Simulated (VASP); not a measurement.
# YS in VASP: further runs, part 2 of 3

VASP 6.6.1.

### 3 Single point, PBEsol

This run uses another cell than the first one, of 20.03 Å³/atom.

INCAR reads:

```
  PREC = Accurate
  ENCUT = 500
  EDIFF = 1E-6
  ISMEAR = 0
  SIGMA = 0.02
  LREAL = F
  LASPH = T
  NELM = 120
  ALGO = Normal
  ISIF = 2
  LWAVE = F
  LCHARG = F
  GGA = PS
  NBANDS = 16
  GGA_COMPAT = F
```

KPOINTS reads:

```
Automatic mesh
0
Gamma
  12 12 12
```

POSCAR reads:

```
YS
1.0
    0.0000000000      2.7159344687      2.7159344687
    2.7159344687      0.0000000000      2.7159344687
    2.7159344687      2.7159344687      0.0000000000
Y S
1 1
Direct
    0.5000000000      0.5000000000      0.5000000000
    0.0000000000      0.0000000000      0.0000000000
```

Potentials or basis: VASP PAW PBE potentials, release 64 (Y_sv, S).

Started as:

```console
> cat potpaw_PBE.64/Y_sv/POTCAR potpaw_PBE.64/S/POTCAR > POTCAR
> mpirun -np 1 vasp_std > vasp.out
```

OUTCAR:

```text
PREC = Accurate
   ENCUT = 500
   EDIFF = 1E-6
   ISMEAR = 0
   LREAL = F
   LASPH = T
   NELM = 120
   ISIF = 2
   GGA = PS

 ion  position               nearest neighbor table
   1  0.500  0.500  0.500-   2 2.72   2 2.72   2 2.72   2 2.72   2 2.72   2 2.72
   2  0.000  0.000  0.000-   1 2.72   1 2.72   1 2.72   1 2.72   1 2.72   1 2.72

  LATTYP: Found a face centered cubic cell.
 ALAT       =     5.4318689374

  Lattice vectors:

 A1 = (   0.0000000000,   2.7159344687,   2.7159344687)
 A2 = (   2.7159344687,   0.0000000000,   2.7159344687)
 A3 = (   2.7159344687,   2.7159344687,   0.0000000000)

Analysis of symmetry for initial positions (statically):
=====================================================================
 Subroutine PRICEL returns:
 Original cell was already a primitive cell.

 Routine SETGRP: Setting up the symmetry group for a
 face centered cubic supercell.

 Subroutine GETGRP returns: Found 48 space group operations
 (whereof 48 operations were pure point group operations)
 out of a pool of 48 trial point group operations.

The static configuration has the point symmetry O_h .

Analysis of symmetry for dynamics (positions and initial velocities):
=====================================================================
 Subroutine PRICEL returns:
 Original cell was already a primitive cell.

 Routine SETGRP: Setting up the symmetry group for a
 face centered cubic supercell.

 Subroutine GETGRP returns: Found 48 space group operations
 (whereof 48 operations were pure point group operations)
 out of a pool of 48 trial point group operations.

The dynamic configuration has the point symmetry O_h .

 Subroutine INISYM returns: Found 48 space group operations
 (whereof 48 operations are pure point group operations),
 and found     1 'primitive' translations

----------------------------------------------------------------------------------------

                                     Primitive cell

  volume of cell :      40.0671

  direct lattice vectors                    reciprocal lattice vectors
     0.000000000  2.715934469  2.715934469    -0.184098698  0.184098698  0.184098698
     2.715934469  0.000000000  2.715934469     0.184098698 -0.184098698  0.184098698
     2.715934469  2.715934469  0.000000000     0.184098698  0.184098698 -0.184098698

  length of vectors
     3.840911360  3.840911360  3.840911360     0.318868299  0.318868299  0.318868299

  position of ions in fractional coordinates (direct lattice)
     0.500000000  0.500000000  0.500000000
     0.000000000  0.000000000  0.000000000

  ion indices of the primitive-cell ions
   primitive index   ion index
                 1           1
                 2           2

----------------------------------------------------------------------------------------

 KPOINTS: Automatic mesh

Automatic generation of k-mesh.
 Grid dimensions read from file:
 generate k-points for:   12   12   12

 Generating k-lattice:

  Cartesian coordinates                     Fractional coordinates (reciprocal lattice)
    -0.015341558  0.015341558  0.015341558     0.083333333  0.000000000  0.000000000
     0.015341558 -0.015341558  0.015341558     0.000000000  0.083333333  0.000000000
     0.015341558  0.015341558 -0.015341558     0.000000000  0.000000000  0.083333333

  Length of vectors
     0.026572358  0.026572358  0.026572358

  Shift w.r.t. Gamma in fractional coordinates (k-lattice)
     0.000000000  0.000000000  0.000000000

 Subroutine IBZKPT returns following result:
 ===========================================

 Found     72 irreducible k-points:

 Following reciprocal coordinates:
            Coordinates               Weight
  0.000000  0.000000  0.000000      1.000000
  0.083333  0.000000  0.000000      8.000000
  0.166667  0.000000  0.000000      8.000000
  0.250000  0.000000  0.000000      8.000000
  0.333333  0.000000  0.000000      8.000000
  0.416667  0.000000  0.000000      8.000000
[... 16 lines left out ...]
  0.500000  0.166667  0.000000     24.000000
 -0.416667  0.166667  0.000000     24.000000
 [... further k-points ...]
   k-points           NKPTS =     72   k-points in BZ     NKDIM =     72   number of bands    NBANDS=     16
   number of dos      NEDOS =    301   number of ions     NIONS =      2
   total plane-waves  NPLWV =  21952
   dimension x,y,z NGX =    28 NGY =   28 NGZ =   28
   dimension x,y,z NGXF=    56 NGYF=   56 NGZF=   56
   ions per type =               1   1
   NGX,Y,Z   is equivalent  to a cutoff of  12.12, 12.12, 12.12 a.u.
   NGXF,Y,Z  is equivalent  to a cutoff of  24.24, 24.24, 24.24 a.u.
 SYSTEM =  unknown system
   PREC   = accura    normal or accurate (medium, high low for compatibility)
   ISTART =      0    job   : 0-new  1-cont  2-samecut
   ICHARG =      2    charge: 1-file 2-atom 10-const
   ISPIN  =      1    spin polarized calculation?
   LNONCOLLINEAR =      F non collinear calculations
   LSORBIT =      F    spin-orbit coupling
   LASPH  =      T    aspherical Exc in radial PAW
   ENCUT  =  500.0 eV  36.75 Ry    6.06 a.u.   7.00  7.00  7.00*2*pi/ulx,y,z
   NELM   =    120;   NELMIN=  2; NELMDL= -5     # of ELM steps
   EDIFF  = 0.1E-05   stopping-criterion for ELM
   LREAL  =      F    real-space projection
   EDIFFG = 0.1E-04   stopping-criterion for IOM
   NSW    =      0    number of steps for IOM
   IBRION =     -1    ionic relax: 0-MD 1-quasi-New 2-CG
   NFREE  =      0    steps in history (QN), initial steepest desc. (CG)
   ISIF   =      2    stress and relaxation
   ISYM   =      2    0-nonsym 1-usesym 2-fastsym
   POTIM  = 0.5000    time-step for ionic-motion
   TEBEG  =    0.0;   TEEND  =   0.0 temperature during run
   PSTRESS=    0.0 pullay stress
   NELECT =      17.0000    total number of electrons
   NUPDOWN=      -1.0000    fix difference up-down
   EMIN   =  10.00;   EMAX   =-10.00  energy-range for DOS
   EFERMI =   0.00;   METHOD = LEGACY
   ISMEAR =     0;   SIGMA  =   0.02  broadening in eV -4-tet -1-fermi 0-gaus
   EFERMI_NEDOS =   21; number of points for ismear=-14 and -15
   IALGO  =     38    algorithm
   IMIX   =      4    mixing-type and parameters
     AMIX     =   0.40;   BMIX     =  1.00
     AMIX_MAG =   1.60;   BMIX_MAG =  1.00
  volume/ion in A,a.u.               =      20.03       135.19
  Fermi-wavevector in a.u.,A,eV,Ry     =   1.230161  2.324667 20.589634  1.513295
  Thomas-Fermi vector in A             =   2.365020
   LORBIT       =      0    0 simple, 1 ext, 2 COOP (PROOUT), +10 PAW based schemes
   GGA     = PS    functional components
   LHFCALC =     F    Hartree Fock is set to
   AEXX    =    0.0000 exact exchange contribution
   IVDW    =     0    specifies the selected vdW correction
   LEPSILON=     F    determine dielectric tensor
   LRPA    =     F    only Hartree local field effects (RPA)
 non-spin polarized calculation
 Gauss-broadening in eV      SIGMA  =   0.02
  energy-cutoff  :      500.00
  volume of cell :       40.07
 maximum number of plane-waves:      1036
   NGX = 13   NGY = 13   NGZ = 13

 number of electron      16.9999998 magnetization

 Free energy of the ion-electron system (eV)
  ---------------------------------------------------
  ext. energy  EPLUGINS =         0.00000000
  ---------------------------------------------------
  free energy    TOTEN  =       -15.47713265 eV

  energy without entropy =      -15.47710108  energy(sigma->0) =      -15.47711687

 E-fermi :   6.9942     XC(G=0): -10.8247

 val. band max:        6.9690681289   @ k =  -0.0833   0.0833   0.0000
 cond. band min:       7.0169019431   @ k =   0.1667   0.0000   0.0000
 fundamental gap:      0.0478338142
 Fermi energy:         6.9942114176

 k-point     1 :       0.0000    0.0000    0.0000
  band No.  band energies     occupation
      1     -36.1753      2.00000
      2     -16.1365      2.00000
      3     -16.1365      2.00000
      4     -16.1365      2.00000
      5      -8.2248      2.00000
      6       3.5905      2.00000
[... 8 lines left out ...]
     15      13.7784      0.00000
     16      19.9065      0.00000

 k-point     2 :       0.0833    0.0000    0.0000
  band No.  band energies     occupation
      1     -36.1730      2.00000
      2     -16.1738      2.00000
      3     -16.1390      2.00000
      4     -16.1390      2.00000
      5      -8.1368      2.00000
      6       3.1699      2.00000
[... 8 lines left out ...]
     15      14.1225      0.00000
     16      19.1872      0.00000
[... 387 lines left out ...]
      5      -6.9878      2.00000
      6       0.2288      2.00000
[... 8 lines left out ...]
     15      13.6234      0.00000
     16      14.5551      0.00000

 k-point    24 :      -0.4167    0.1667    0.0000
  band No.  band energies     occupation
      1     -36.1369      2.00000
      2     -16.5856      2.00000
      3     -16.2523      2.00000
      4     -16.1893      2.00000
      5      -6.9379      2.00000
      6       0.1361      2.00000
[... 8 lines left out ...]
     15      14.3272      0.00000
     16      14.7044      0.00000

 [... further k-points ...]
[... 5 lines left out ...]
  --------------------------------------------------------------------------------------
  -------------------------------------------------------------------------------------
  Total        0.3807893      0.3807893      0.3807893     -0.0000000     -0.0000000      0.0000000
  in kB       15.2267569     15.2267569     15.2267569     -0.0000000     -0.0000000      0.0000000
  external PRESSURE =      15.2267569 kB  Pullay stress =       0.0000000 kB

 VOLUME and BASIS-vectors are now :
 -----------------------------------------------------------------------------
  energy-cutoff  :      500.00
  volume of cell :       40.07
      direct lattice vectors                 reciprocal lattice vectors
     0.000000000  2.715934469  2.715934469    -0.184098698  0.184098698  0.184098698
     2.715934469  0.000000000  2.715934469     0.184098698 -0.184098698  0.184098698
     2.715934469  2.715934469  0.000000000     0.184098698  0.184098698 -0.184098698

 POSITION                                       TOTAL-FORCE (eV/Angst)
 -----------------------------------------------------------------------------------
      2.71593      2.71593      2.71593        -0.000000      0.000000      0.000000
      0.00000      0.00000      0.00000         0.000000     -0.000000     -0.000000
 -----------------------------------------------------------------------------------
    total drift:                                0.000000      0.000000      0.000000

  FREE ENERGIE OF THE ION-ELECTRON SYSTEM (eV)
  ---------------------------------------------------
  free  energy   TOTEN  =       -15.4771326517 eV

  energy  without entropy=      -15.4771010788  energy(sigma->0) =      -15.47711687
```

stdout:

```text
POSCAR found type information on POSCAR Y S
 POSCAR found :  2 types and       2 ions
 scaLAPACK will be used
 -----------------------------------------------------------------------------
|                                                                             |
|                                                                             |
|     You enforced a specific xc type in the INCAR file but a different       |
|     I HOPE YOU KNOW WHAT YOU ARE DOING!                                     |
|                                                                             |
 -----------------------------------------------------------------------------

 LDA part: xc-table for (Slater+PW92), standard interpolation
 POSCAR, INCAR and KPOINTS ok, starting setup
 FFT: planning ... GRIDC
 FFT: planning ... GRID_SOFT
 FFT: planning ... GRID
 WAVECAR not read
 entering main loop
```

It used 36 s of CPU time on 1 thread of Intel Xeon 8481C, on a shared host.

Results:

* Free energy: -15.4771 eV
* Pressure: 1.5 GPa
* Band gap on the k mesh: zero (an odd number of electrons rules out a gap without spin polarisation)

Caveat: the PAW data sets were made with another functional, which shifts forces and pressure a little; an odd number of electrons without spin polarisation forces a metal; a magnetic or distorted state may lie lower.

[end of part 2 of 3]

The gap in the log of VASP goes by the Fermi energy; the results here count the filled bands.